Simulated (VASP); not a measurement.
# CeO2 (Fm-3m) in VASP: single point with LDA+U

Aim: the single point of CeO2 with LDA+U.

All numbers are computed with VASP 6.6.1; they aren't measurements. Logs are shortened: lines on timing, memory, paths and dates and some standing lists are left out, and cuts for length are marked.

### 1 The structure

It takes space group Fm-3m (No. 225, cubic). The conventional cell has a = 5.407 Å, b = 5.407 Å, c = 5.407 Å, α = 90.00°, β = 90.00°, γ = 90.00°. Ce (site symmetry m-3m) is surrounded by 8 O at 2.34 Å. O (site symmetry -43m) has 4 Ce at 2.34 Å as nearest neighbours.

### 2 Single point, LDA+U

Input file INCAR:

```
SYSTEM = CeO2
  PREC = Accurate
  ENCUT = 520
  EDIFF = 1E-6
  ISMEAR = 0
  SIGMA = 0.02
  LREAL = .FALSE.
  LASPH = .TRUE.
  NELM = 150
  ALGO = Normal
  ISIF = 2
  LWAVE = .FALSE.
  LCHARG = .FALSE.
  LMAXMIX = 6
  LDAU = .TRUE.
  LDAUTYPE = 2
  LDAUL = 3 -1
  LDAUU = 5 0
  LDAUJ = 0 0
  LDAUPRINT = 1
  GGA = CA
  NBANDS = 19
```

Input file KPOINTS:

```
Automatic mesh
0
G
  7 7 7
  0 0 0
```

Input file POSCAR:

```
CeO2
1.0
    0.0000000000      2.7036500000      2.7036500000
    2.7036500000      0.0000000000      2.7036500000
    2.7036500000      2.7036500000      0.0000000000
Ce O
1 2
Direct
    0.0000000000      0.0000000000      0.0000000000
    0.7500000000      0.7500000000      0.7500000000
    0.2500000000      0.2500000000      0.2500000000
```

Potentials or basis: VASP PAW LDA potentials, release 64 (Ce, O).

The run is started by

```console
$ cat potpaw_LDA.64/Ce/POTCAR potpaw_LDA.64/O/POTCAR > POTCAR
$ mpirun -np 1 vasp_std > vasp.out
```

OUTCAR:

```text
SYSTEM = CeO2
   PREC = Accurate
   ENCUT = 520
   EDIFF = 1E-6
   ISMEAR = 0
   LREAL = .FALSE.
   LASPH = .TRUE.
   NELM = 150
   ISIF = 2
   GGA = CA

 ion  position               nearest neighbor table
   1  0.000  0.000  0.000-   2 2.34   2 2.34   2 2.34   2 2.34   3 2.34   3 2.34   3 2.34   3 2.34

   2  0.750  0.750  0.750-   1 2.34   1 2.34   1 2.34   1 2.34
   3  0.250  0.250  0.250-   1 2.34   1 2.34   1 2.34   1 2.34

  LATTYP: Found a face centered cubic cell.
 ALAT       =     5.4073000000

  Lattice vectors:

 A1 = (   0.0000000000,   2.7036500000,   2.7036500000)
 A2 = (   2.7036500000,   0.0000000000,   2.7036500000)
 A3 = (   2.7036500000,   2.7036500000,   0.0000000000)

Analysis of symmetry for initial positions (statically):
=====================================================================
 Subroutine PRICEL returns:
 Original cell was already a primitive cell.

 Routine SETGRP: Setting up the symmetry group for a
 face centered cubic supercell.

 Subroutine GETGRP returns: Found 48 space group operations
 (whereof 48 operations were pure point group operations)
 out of a pool of 48 trial point group operations.

The static configuration has the point symmetry O_h .

Analysis of symmetry for dynamics (positions and initial velocities):
=====================================================================
 Subroutine PRICEL returns:
 Original cell was already a primitive cell.

 Routine SETGRP: Setting up the symmetry group for a
 face centered cubic supercell.

 Subroutine GETGRP returns: Found 48 space group operations
 (whereof 48 operations were pure point group operations)
 out of a pool of 48 trial point group operations.

The dynamic configuration has the point symmetry O_h .

 Subroutine INISYM returns: Found 48 space group operations
 (whereof 48 operations are pure point group operations),
 and found     1 'primitive' translations

----------------------------------------------------------------------------------------

                                     Primitive cell

  volume of cell :      39.5259

  direct lattice vectors                    reciprocal lattice vectors
     0.000000000  2.703650000  2.703650000    -0.184935180  0.184935180  0.184935180
     2.703650000  0.000000000  2.703650000     0.184935180 -0.184935180  0.184935180
     2.703650000  2.703650000  0.000000000     0.184935180  0.184935180 -0.184935180

  length of vectors
     3.823538498  3.823538498  3.823538498     0.320317128  0.320317128  0.320317128

  position of ions in fractional coordinates (direct lattice)
     0.000000000  0.000000000  0.000000000
     0.750000000  0.750000000  0.750000000
     0.250000000  0.250000000  0.250000000

  ion indices of the primitive-cell ions
   primitive index   ion index
                 1           1
                 2           2
                 3           3

----------------------------------------------------------------------------------------

[... 83 lines left out ...]
     AMIX     =   0.40;   BMIX     =  1.00
     AMIX_MAG =   1.60;   BMIX_MAG =  1.00
  volume/ion in A,a.u.               =      13.18        88.91
  Fermi-wavevector in a.u.,A,eV,Ry     =   1.386282  2.619692 26.147357  1.921777
  Thomas-Fermi vector in A             =   2.510612
   LORBIT       =      0    0 simple, 1 ext, 2 COOP (PROOUT), +10 PAW based schemes
 LDA+U is selected, type is set to LDAUTYPE =  2
   angular momentum for each species LDAUL =     3   -1
   U (eV)           for each species LDAUU =   5.0  0.0
   J (eV)           for each species LDAUJ =   0.0  0.0
   GGA     = CA    functional components
   LHFCALC =     F    Hartree Fock is set to
   AEXX    =    0.0000 exact exchange contribution
   IVDW    =     0    specifies the selected vdW correction
   LEPSILON=     F    determine dielectric tensor
   LRPA    =     F    only Hartree local field effects (RPA)
 non-spin polarized calculation
 Gauss-broadening in eV      SIGMA  =   0.02
  energy-cutoff  :      520.00
  volume of cell :       39.53
 maximum number of plane-waves:      1077
   NGX = 15   NGY = 15   NGZ = 15

atom =   1  type =  1  l = 3

 onsite density matrix

spin component  1

  0.0415  0.0000  0.0102  0.0000  0.0000  0.0000 -0.0000
  0.0000  0.1453 -0.0000 -0.0000 -0.0000  0.0000 -0.0000
  0.0102 -0.0000  0.0363  0.0000  0.0000  0.0000 -0.0000
  0.0000 -0.0000  0.0000  0.0494  0.0000 -0.0000  0.0000
  0.0000 -0.0000  0.0000  0.0000  0.0363  0.0000 -0.0102
  0.0000  0.0000  0.0000 -0.0000  0.0000  0.0284  0.0000
 -0.0000 -0.0000 -0.0000  0.0000 -0.0102  0.0000  0.0415

spin component  2

  0.0415  0.0000  0.0102  0.0000  0.0000  0.0000 -0.0000
  0.0000  0.1453 -0.0000 -0.0000 -0.0000  0.0000 -0.0000
  0.0102 -0.0000  0.0363  0.0000  0.0000  0.0000 -0.0000
  0.0000 -0.0000  0.0000  0.0494  0.0000 -0.0000  0.0000
  0.0000 -0.0000  0.0000  0.0000  0.0363  0.0000 -0.0102
  0.0000  0.0000  0.0000 -0.0000  0.0000  0.0284  0.0000
 -0.0000 -0.0000 -0.0000  0.0000 -0.0102  0.0000  0.0415

 occupancies and eigenvectors

  o =  0.0284  v = -0.0006  0.0000  0.0007 -0.0000  0.0009 -1.0000  0.0007  0.0000  0.0000  0.0000  0.0000  0.0000  0.0000  0.0000      0.0000  0.0000  0.0000  0.0000  0.0000  0.0000  0.0000  0.0000  0.0000  0.0000  0.0000  0.0000  0.0000  0.0000
  o =  0.0284  v =  0.0000  0.0000  0.0000  0.0000  0.0000  0.0000  0.0000 -0.0006  0.0000  0.0007 -0.0000  0.0009 -1.0000  0.0007      0.0000  0.0000  0.0000  0.0000  0.0000  0.0000  0.0000  0.0000  0.0000  0.0000  0.0000  0.0000  0.0000  0.0000
  o =  0.0284  v =  0.0126  0.0000 -0.0163 -0.0000  0.7904  0.0011  0.6122  0.0000  0.0000  0.0000  0.0000  0.0000  0.0000  0.0000      0.0000  0.0000  0.0000  0.0000  0.0000  0.0000  0.0000  0.0000  0.0000  0.0000  0.0000  0.0000  0.0000  0.0000
  o =  0.0284  v =  0.0000  0.0000  0.0000  0.0000  0.0000  0.0000  0.0000  0.0126  0.0000 -0.0163 -0.0000  0.7904  0.0011  0.6122      0.0000  0.0000  0.0000  0.0000  0.0000  0.0000  0.0000  0.0000  0.0000  0.0000  0.0000  0.0000  0.0000  0.0000
  o =  0.0284  v = -0.6122  0.0000  0.7904 -0.0000  0.0163  0.0009  0.0126  0.0000  0.0000  0.0000  0.0000  0.0000  0.0000  0.0000      0.0000  0.0000  0.0000  0.0000  0.0000  0.0000  0.0000  0.0000  0.0000  0.0000  0.0000  0.0000  0.0000  0.0000
  o =  0.0284  v =  0.0000  0.0000  0.0000  0.0000  0.0000  0.0000  0.0000 -0.6122  0.0000  0.7904 -0.0000  0.0163  0.0009  0.0126      0.0000  0.0000  0.0000  0.0000  0.0000  0.0000  0.0000  0.0000  0.0000  0.0000  0.0000  0.0000  0.0000  0.0000
  o =  0.0494  v =  0.0000  0.0000  0.0000  0.0000  0.0000  0.0000  0.0000 -0.0004  0.0000 -0.0003  1.0000 -0.0000 -0.0000  0.0000      0.0000  0.0000  0.0000  0.0000  0.0000  0.0000  0.0000  0.0000  0.0000  0.0000  0.0000  0.0000  0.0000  0.0000
  o =  0.0494  v = -0.0004  0.0000 -0.0003  1.0000 -0.0000 -0.0000  0.0000  0.0000  0.0000  0.0000  0.0000  0.0000  0.0000  0.0000      0.0000  0.0000  0.0000  0.0000  0.0000  0.0000  0.0000  0.0000  0.0000  0.0000  0.0000  0.0000  0.0000  0.0000
  o =  0.0494  v =  0.0000  0.0000  0.0000  0.0000  0.0000  0.0000  0.0000 -0.7865 -0.0000 -0.6092 -0.0005  0.0618 -0.0000 -0.0797      0.0000  0.0000  0.0000  0.0000  0.0000  0.0000  0.0000  0.0000  0.0000  0.0000  0.0000  0.0000  0.0000  0.0000
  o =  0.0494  v = -0.7865 -0.0000 -0.6092 -0.0005  0.0618 -0.0000 -0.0797  0.0000  0.0000  0.0000  0.0000  0.0000  0.0000  0.0000      0.0000  0.0000  0.0000  0.0000  0.0000  0.0000  0.0000  0.0000  0.0000  0.0000  0.0000  0.0000  0.0000  0.0000
  o =  0.0494  v = -0.0797  0.0000 -0.0618 -0.0001 -0.6092 -0.0000  0.7865  0.0000  0.0000  0.0000  0.0000  0.0000  0.0000  0.0000      0.0000  0.0000  0.0000  0.0000  0.0000  0.0000  0.0000  0.0000  0.0000  0.0000  0.0000  0.0000  0.0000  0.0000
  o =  0.0494  v =  0.0000  0.0000  0.0000  0.0000  0.0000  0.0000  0.0000 -0.0797  0.0000 -0.0618 -0.0001 -0.6092 -0.0000  0.7865      0.0000  0.0000  0.0000  0.0000  0.0000  0.0000  0.0000  0.0000  0.0000  0.0000  0.0000  0.0000  0.0000  0.0000
  o =  0.1453  v =  0.0000  1.0000 -0.0000 -0.0000 -0.0000  0.0000 -0.0000  0.0000  0.0000  0.0000  0.0000  0.0000  0.0000  0.0000      0.0000  0.0000  0.0000  0.0000  0.0000  0.0000  0.0000  0.0000  0.0000  0.0000  0.0000  0.0000  0.0000  0.0000
  o =  0.1453  v =  0.0000  0.0000  0.0000  0.0000  0.0000  0.0000  0.0000  0.0000  1.0000 -0.0000 -0.0000 -0.0000  0.0000 -0.0000      0.0000  0.0000  0.0000  0.0000  0.0000  0.0000  0.0000  0.0000  0.0000  0.0000  0.0000  0.0000  0.0000  0.0000

 number of electron      23.9999995 magnetization

 Free energy of the ion-electron system (eV)
  ---------------------------------------------------
  ext. energy  EPLUGINS =         0.00000000
  ---------------------------------------------------
  free energy    TOTEN  =       -26.83589458 eV

  energy without entropy =      -26.83589458  energy(sigma->0) =      -26.83589458

 E-fermi :   5.3833     XC(G=0): -11.8444

 val. band max:        5.2909579190   @ k =  -0.2857   0.2857   0.0000
 cond. band min:       7.6909000898   @ k =  -0.4286   0.1429   0.0000
 fundamental gap:      2.3999421708
 Fermi energy:         5.3833060159

 k-point     1 :       0.0000    0.0000    0.0000
  band No.  band energies     occupation
      1     -27.9006      2.00000
      2     -10.8303      2.00000
      3      -9.9789      2.00000
      4      -9.9789      2.00000
      5      -9.9789      2.00000
      6      -9.6912      2.00000
[... 417 lines left out ...]
      6      -7.4780      2.00000
[... 11 lines left out ...]
     18       8.3006      0.00000
     19       8.4291      0.00000

------------------------ aborting loop because EDIFF is reached ----------------------------------------

  FORCE on cell =-STRESS in cart. coord.  units (eV):
  Direction    XX          YY          ZZ          XY          YZ          ZX
  --------------------------------------------------------------------------------------
  -------------------------------------------------------------------------------------
  Total        0.0114658      0.0114658      0.0114658      0.0000000     -0.0000000      0.0000000
  in kB        0.4647633      0.4647633      0.4647633      0.0000000     -0.0000000      0.0000000
  external PRESSURE =       0.4647633 kB  Pullay stress =       0.0000000 kB

 VOLUME and BASIS-vectors are now :
 -----------------------------------------------------------------------------
  energy-cutoff  :      520.00
  volume of cell :       39.53
      direct lattice vectors                 reciprocal lattice vectors
     0.000000000  2.703650000  2.703650000    -0.184935180  0.184935180  0.184935180
     2.703650000  0.000000000  2.703650000     0.184935180 -0.184935180  0.184935180
     2.703650000  2.703650000  0.000000000     0.184935180  0.184935180 -0.184935180

 POSITION                                       TOTAL-FORCE (eV/Angst)
 -----------------------------------------------------------------------------------
      0.00000      0.00000      0.00000        -0.000000      0.000000     -0.000000
      4.05548      4.05548      4.05548         0.000000      0.000000      0.000000
      1.35183      1.35183      1.35183        -0.000000     -0.000000     -0.000000
 -----------------------------------------------------------------------------------
    total drift:                                0.000000      0.000000      0.000000

  FREE ENERGIE OF THE ION-ELECTRON SYSTEM (eV)
  ---------------------------------------------------
  free  energy   TOTEN  =       -26.8358945836 eV

  energy  without entropy=      -26.8358945836  energy(sigma->0) =      -26.83589458
```

Run time: 30 s. Hardware: 1 thread of AMD EPYC 7R13 (Zen 3), shared host; peak memory 0.13 GiB.

What came out:

```
Free energy            : -26.8359 eV
Pressure               : 0.0 GPa
Band gap on the k mesh : 2.40 eV, indirect (least direct gap 2.52 eV)
```

Levels at points of the mesh, in eV from the valence-band top:
| k point | band 8 | band 9 | band 10 | band 11 | band 12 | band 13 | band 14 | band 15 | band 16 | band 17 |
| --- | --- | --- | --- | --- | --- | --- | --- | --- | --- | --- |
| (0.00, 0.00, 0.00) | -4.09 | -4.09 | -0.48 | -0.48 | -0.48 | 2.58 | 2.88 | 2.88 | 2.88 | 3.32 |

Eigenvalues of the final occupation matrices:
```tsv
site	spin	trace	eigenvalues
site 1 f	1	0.38	0.03 0.03 0.03 0.05 0.05 0.05 0.15
site 1 f	2	0.38	0.03 0.03 0.03 0.05 0.05 0.05 0.15
```

Caveat: spin-orbit coupling is left out, which moves the levels of the heavy elements; an odd mesh through Γ misses points on the zone boundary, where band edges often lie. Spin polarisation is off, so any magnetic state and its effect on volume and gap are missing.
